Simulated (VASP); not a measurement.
# TlNi2S2 (I4/mmm) in VASP: single point with PBEsol+D3(BJ)

Aim: the single point of TlNi2S2 with PBEsol+D3(BJ).

All numbers are computed with VASP 6.6.1; they aren't measurements. Logs are shortened: lines on timing, memory, paths and dates and some standing lists are left out, and cuts for length are marked.

### 1 The cell of the first run

It takes space group I4/mmm (No. 139, tetragonal). Conventional cell: a = 3.680 Å, b = 3.680 Å, c = 12.181 Å, α = 90.00°, β = 90.00°, γ = 90.00°. Tl (site symmetry 4/mmm) has 10 S at 3.18 to 4.26 Å and 8 Ni at 3.56 Å and 4 Tl at 3.68 Å within 4.3 Å. Within 2.9 Å of Ni (site symmetry -4m2) lie 4 S at 2.21 Å and 4 Ni at 2.60 Å. Within 2.9 Å of S (site symmetry 4mm) lie 4 Ni at 2.21 Å.

### 2 Single point, PBEsol+D3(BJ)

POSCAR

```
TlNi2S2
1.0
   -1.8399121018      1.8399121018      6.0904695661
    1.8399121018     -1.8399121018      6.0904695661
    1.8399121018      1.8399121018     -6.0904695661
Tl Ni S
1 2 2
Direct
    0.0000000000      0.0000000000      0.0000000000
    0.7500000000      0.2500000000      0.5000000000
    0.2500000000      0.7500000000      0.5000000000
    0.3500371278      0.3500371278      0.0000000000
    0.6499628722      0.6499628722      0.0000000000
```

INCAR.step1

```
SYSTEM = TlNi2S2
ALGO = Normal ; EDIFF = 1E-6
ENCUT = 520 ; GGA = PS
ISIF = 2 ; ISMEAR = 0
IVDW = 12 ; LASPH = .TRUE.
LCHARG = .TRUE. ; LMAXMIX = 4
LREAL = .FALSE. ; LWAVE = .FALSE.
NBANDS = 30 ; NELM = 100
PREC = Accurate ; SIGMA = 0.1
```

KPOINTS.step1

```
k-points
0
G
  14 14 14
  0 0 0
```

INCAR.step2

```
SYSTEM = TlNi2S2
ALGO = Normal ; EDIFF = 1E-6
ENCUT = 520 ; GGA = PS
ICHARG = 11 ; ISIF = 2
ISMEAR = -5 ; IVDW = 12
LASPH = .TRUE. ; LCHARG = .FALSE.
LMAXMIX = 4 ; LORBIT = 11
LREAL = .FALSE. ; LWAVE = .FALSE.
NEDOS = 2001 ; NELM = 100
PREC = Accurate ; SIGMA = 0.1
```

KPOINTS.step2

```
k-points
0
G
  21 21 21
  0 0 0
```

Potentials or basis: VASP PAW PBE potentials, release 64 (Tl_d, Ni, S).

On the command line:

```console
$ cat potpaw_PBE.64/Tl_d/POTCAR potpaw_PBE.64/Ni/POTCAR potpaw_PBE.64/S/POTCAR > POTCAR
$ cp INCAR.step1 INCAR
$ cp KPOINTS.step1 KPOINTS
$ mpirun -np 1 vasp_std > vasp.out
$ cp INCAR.step2 INCAR
$ cp KPOINTS.step2 KPOINTS
$ mpirun -np 1 vasp_std > vasp.out
```

OUTCAR:

```text
SYSTEM = TlNi2S2
   EDIFF = 1E-6
   ENCUT = 520
   GGA = PS
   ICHARG = 11
   ISIF = 2
   ISMEAR = -5
   IVDW = 12
   LASPH = .TRUE.
   LORBIT = 11
   LREAL = .FALSE.
   NELM = 100
   PREC = Accurate
 IVDW          = 12

 ion  position               nearest neighbor table
   1  0.000  0.000  0.000-   5 3.18   5 3.18   5 3.18   4 3.18   5 3.18   4 3.18   4 3.18   4 3.18
                             2 3.56   3 3.56   2 3.56   3 3.56   2 3.56   2 3.56   3 3.56   3 3.56
   2  0.750  0.250  0.500-   4 2.21   5 2.21   4 2.21   5 2.21   3 2.60   3 2.60   3 2.60   3 2.60
                             1 3.56   1 3.56   1 3.56   1 3.56
   3  0.250  0.750  0.500-   4 2.21   5 2.21   4 2.21   5 2.21   2 2.60   2 2.60   2 2.60   2 2.60
                             1 3.56   1 3.56   1 3.56   1 3.56
   4  0.350  0.350  0.000-   2 2.21   3 2.21   3 2.21   2 2.21   1 3.18   1 3.18   1 3.18   1 3.18

   5  0.650  0.650  0.000-   3 2.21   2 2.21   2 2.21   3 2.21   1 3.18   1 3.18   1 3.18   1 3.18

  LATTYP: Found a body centered tetragonal cell.
 ALAT       =     3.6798242036
 C/A-ratio  =     3.3101959382

  Lattice vectors:

 A1 = (  -1.8399121018,   1.8399121018,   6.0904695661)
 A2 = (   1.8399121018,  -1.8399121018,   6.0904695661)
 A3 = (   1.8399121018,   1.8399121018,  -6.0904695661)

Analysis of symmetry for initial positions (statically):
=====================================================================
 Subroutine PRICEL returns:
 Original cell was already a primitive cell.

 Routine SETGRP: Setting up the symmetry group for a
 body centered tetragonal supercell.

 Subroutine GETGRP returns: Found 16 space group operations
 (whereof 16 operations were pure point group operations)
 out of a pool of 16 trial point group operations.

The static configuration has the point symmetry D_4h.

Analysis of symmetry for dynamics (positions and initial velocities):
=====================================================================
 Subroutine PRICEL returns:
 Original cell was already a primitive cell.

 Routine SETGRP: Setting up the symmetry group for a
 body centered tetragonal supercell.

 Subroutine GETGRP returns: Found 16 space group operations
 (whereof 16 operations were pure point group operations)
 out of a pool of 16 trial point group operations.

The dynamic configuration has the point symmetry D_4h.

 Subroutine INISYM returns: Found 16 space group operations
 (whereof 16 operations are pure point group operations),
 and found     1 'primitive' translations

----------------------------------------------------------------------------------------

                                     Primitive cell

  volume of cell :      82.4717

  direct lattice vectors                    reciprocal lattice vectors
    -1.839912102  1.839912102  6.090469566     0.000000000  0.271752112  0.082095476
     1.839912102 -1.839912102  6.090469566     0.271752112  0.000000000  0.082095476
     1.839912102  1.839912102 -6.090469566     0.271752112  0.271752112  0.000000000

  length of vectors
     6.623018392  6.623018392  6.623018392     0.283881802  0.283881802  0.384315523

  position of ions in fractional coordinates (direct lattice)
     0.000000000  0.000000000  0.000000000
     0.750000000  0.250000000  0.500000000
     0.250000000  0.750000000  0.500000000
     0.350037128  0.350037128  0.000000000
     0.649962872  0.649962872  0.000000000

  ion indices of the primitive-cell ions
   primitive index   ion index
                 1           1
                 2           2
                 3           3
                 4           4
                 5           5

----------------------------------------------------------------------------------------

 KPOINTS: k-points

Automatic generation of k-mesh.
 Grid dimensions read from file:
 generate k-points for:   21   21   21

 Generating k-lattice:

  Cartesian coordinates                     Fractional coordinates (reciprocal lattice)
     0.000000000  0.012940577  0.003909308     0.047619048  0.000000000 -0.000000000
     0.012940577  0.000000000  0.003909308     0.000000000  0.047619048 -0.000000000
     0.012940577  0.012940577  0.000000000     0.000000000  0.000000000  0.047619048

  Length of vectors
     0.013518181  0.013518181  0.018300739

  Shift w.r.t. Gamma in fractional coordinates (k-lattice)
     0.000000000  0.000000000  0.000000000

 TETIRR: Found  11769 inequivalent tetrahedra from    55566

 Subroutine IBZKPT returns following result:
 ===========================================

 Found    726 irreducible k-points:

 Following reciprocal coordinates:
            Coordinates               Weight
  0.000000  0.000000  0.000000      1.000000
  0.047619 -0.000000  0.000000      8.000000
  0.095238  0.000000  0.000000      8.000000
  0.142857 -0.000000  0.000000      8.000000
  0.190476  0.000000  0.000000      8.000000
  0.238095 -0.000000  0.000000      8.000000
[... 16 lines left out ...]
 -0.428571  0.047619  0.000000     16.000000
 -0.380952  0.047619  0.000000     16.000000
 [... further k-points ...]
   k-points           NKPTS =    726   k-points in BZ     NKDIM =    726   number of bands    NBANDS=     27
   number of dos      NEDOS =   2001   number of ions     NIONS =      5
   total plane-waves  NPLWV = 125000
   dimension x,y,z NGX =    50 NGY =   50 NGZ =   50
   dimension x,y,z NGXF=   100 NGYF=  100 NGZF=  100
   ions per type =               1   2   2
   NGX,Y,Z   is equivalent  to a cutoff of  12.55, 12.55, 12.55 a.u.
   NGXF,Y,Z  is equivalent  to a cutoff of  25.10, 25.10, 25.10 a.u.
 SYSTEM =  TlNi2S2
   PREC   = accura    normal or accurate (medium, high low for compatibility)
   ISTART =      0    job   : 0-new  1-cont  2-samecut
   ICHARG =     11    charge: 1-file 2-atom 10-const
   ISPIN  =      1    spin polarized calculation?
   LNONCOLLINEAR =      F non collinear calculations
   LSORBIT =      F    spin-orbit coupling
   LASPH  =      T    aspherical Exc in radial PAW
   ENCUT  =  520.0 eV  38.22 Ry    6.18 a.u.  12.31 12.31 12.31*2*pi/ulx,y,z
   NELM   =    100;   NELMIN=  2; NELMDL=  0     # of ELM steps
   EDIFF  = 0.1E-05   stopping-criterion for ELM
   LREAL  =      F    real-space projection
   EDIFFG = 0.1E-04   stopping-criterion for IOM
   NSW    =      0    number of steps for IOM
   IBRION =     -1    ionic relax: 0-MD 1-quasi-New 2-CG
   NFREE  =      0    steps in history (QN), initial steepest desc. (CG)
   ISIF   =      2    stress and relaxation
   ISYM   =      2    0-nonsym 1-usesym 2-fastsym
   POTIM  = 0.5000    time-step for ionic-motion
   TEBEG  =    0.0;   TEEND  =   0.0 temperature during run
   PSTRESS=    0.0 pullay stress
   NELECT =      45.0000    total number of electrons
   NUPDOWN=      -1.0000    fix difference up-down
   EMIN   =  10.00;   EMAX   =-10.00  energy-range for DOS
   EFERMI =   0.00;   METHOD = LEGACY
   ISMEAR =    -5;   SIGMA  =   0.10  broadening in eV -4-tet -1-fermi 0-gaus
   EFERMI_NEDOS =   21; number of points for ismear=-14 and -15
   IALGO  =     38    algorithm
   IMIX   =      4    mixing-type and parameters
     AMIX     =   0.40;   BMIX     =  1.00
     AMIX_MAG =   1.60;   BMIX_MAG =  1.00
  volume/ion in A,a.u.               =      16.49       111.31
  Fermi-wavevector in a.u.,A,eV,Ry     =   1.337757  2.527995 24.348916  1.789595
  Thomas-Fermi vector in A             =   2.466281
   LORBIT       =     11    0 simple, 1 ext, 2 COOP (PROOUT), +10 PAW based schemes
   GGA     = PS    functional components
   LHFCALC =     F    Hartree Fock is set to
   AEXX    =    0.0000 exact exchange contribution
   IVDW    =    12    specifies the selected vdW correction
   LEPSILON=     F    determine dielectric tensor
   LRPA    =     F    only Hartree local field effects (RPA)
 non-spin polarized calculation
 Fermi weights with tetrahedron method with Bloechl corrections
  energy-cutoff  :      520.00
  volume of cell :       82.47
 maximum number of plane-waves:      2243
 NGX is ok and might be reduce to    50

 number of electron      45.0000003 magnetization

 Free energy of the ion-electron system (eV)
  ---------------------------------------------------
  ext. energy  EPLUGINS =         0.00000000
  ---------------------------------------------------
  free energy    TOTEN  =       -25.50259837 eV

  energy without entropy =      -25.50259837  energy(sigma->0) =      -25.50259837

 E-fermi :   7.7855     XC(G=0): -11.3350

 val. band max:        7.8346885894   @ k =  -0.0952   0.2857   0.0952
 cond. band min:       7.7753710454   @ k =  -0.3333  -0.3333   0.1429
 fundamental gap:     -0.0593175440
 Fermi energy:         7.7854805292

 k-point     1 :       0.0000    0.0000    0.0000
  band No.  band energies     occupation
      1      -7.5482      2.00000
      2      -6.1042      2.00000
      3      -3.6277      2.00000
      4      -3.5220      2.00000
      5      -3.3674      2.00000
      6      -3.3674      2.00000
[... 19 lines left out ...]
     26      12.2293      0.00000
     27      12.6713      0.00000

 k-point     2 :       0.0476   -0.0000    0.0000
  band No.  band energies     occupation
      1      -7.5325      2.00000
      2      -6.1050      2.00000
      3      -3.6234      2.00000
      4      -3.5185      2.00000
      5      -3.3667      2.00000
      6      -3.3666      2.00000
[... 652 lines left out ...]
 k-point    24 :      -0.3810    0.0476    0.0000
  band No.  band energies     occupation
      1      -6.7441      2.00000
      2      -6.2166      2.00000
      3      -3.5346      2.00000
      4      -3.3941      2.00000
      5      -3.3618      2.00000
      6      -3.3431      2.00000
[... 19 lines left out ...]
     26      11.3265      0.00000
     27      13.0518      0.00000

 [... further k-points ...]

------------------------ aborting loop because EDIFF is reached ----------------------------------------

 Edisp (eV)   -1.76198

 E8    (eV) :    -1.1527

  FORCE on cell =-STRESS in cart. coord.  units (eV):
  Direction    XX          YY          ZZ          XY          YZ          ZX
  --------------------------------------------------------------------------------------
  -------------------------------------------------------------------------------------
  Total       0.01597     0.01597    -0.07139     0.00000     0.00000     0.00000
  in kB       0.31031     0.31031    -1.38680     0.00000     0.00000     0.00000
  external pressure =       -0.26 kB  Pullay stress =        0.00 kB

 VOLUME and BASIS-vectors are now :
 -----------------------------------------------------------------------------
  energy-cutoff  :      520.00
  volume of cell :       82.47
      direct lattice vectors                 reciprocal lattice vectors
    -1.839912102  1.839912102  6.090469566     0.000000000  0.271752112  0.082095476
     1.839912102 -1.839912102  6.090469566     0.271752112  0.000000000  0.082095476
     1.839912102  1.839912102 -6.090469566     0.271752112  0.271752112  0.000000000

 POSITION                                       TOTAL-FORCE (eV/Angst)
 -----------------------------------------------------------------------------------
      0.00000      0.00000      0.00000        -0.000000     -0.000000     -0.000000
     -0.00000      1.83991      3.04523        -0.000000     -0.000000     -0.000000
      1.83991     -0.00000      3.04523        -0.000000     -0.000000     -0.000000
      0.00000      0.00000      4.26378        -0.000000     -0.000000      0.024762
      0.00000      0.00000      7.91716         0.000000      0.000000     -0.024762
 -----------------------------------------------------------------------------------
    total drift:                               -0.000000     -0.000000     -0.000000

  FREE ENERGIE OF THE ION-ELECTRON SYSTEM (eV)
  ---------------------------------------------------
  free  energy   TOTEN  =       -27.2645743096 eV

  energy  without entropy=      -27.2645743096  energy(sigma->0) =      -27.26457431

 total charge

# of ion       s       p       d       tot
------------------------------------------
    1        1.261   0.227   9.671  11.160
    2        0.457   0.579   8.488   9.524
    3        0.457   0.579   8.488   9.524
    4        1.336   2.306   0.000   3.642
    5        1.336   2.306   0.000   3.642
--------------------------------------------------
tot          4.847   5.996  26.648  37.491
```

Run time: 68 min. Hardware: 1 thread of Intel Xeon Platinum 8259CL at 2.50GHz (Skylake/Cascade Lake), shared host; peak memory 1.6 GiB.

Results:

```yaml
Valence_electrons_inside_the_program's_atomic_spheres: Tl 11.16; Ni 9.52; S 3.64
Dispersion_energy_per_atom: -0.352 eV
```

Caveat: the PAW data sets were made with another functional, which shifts forces and pressure a little; spin-orbit coupling is left out, which moves the levels of the heavy elements; the run has no spin polarisation. Spin polarisation is off, so any magnetic state and its effect on volume and gap are missing.
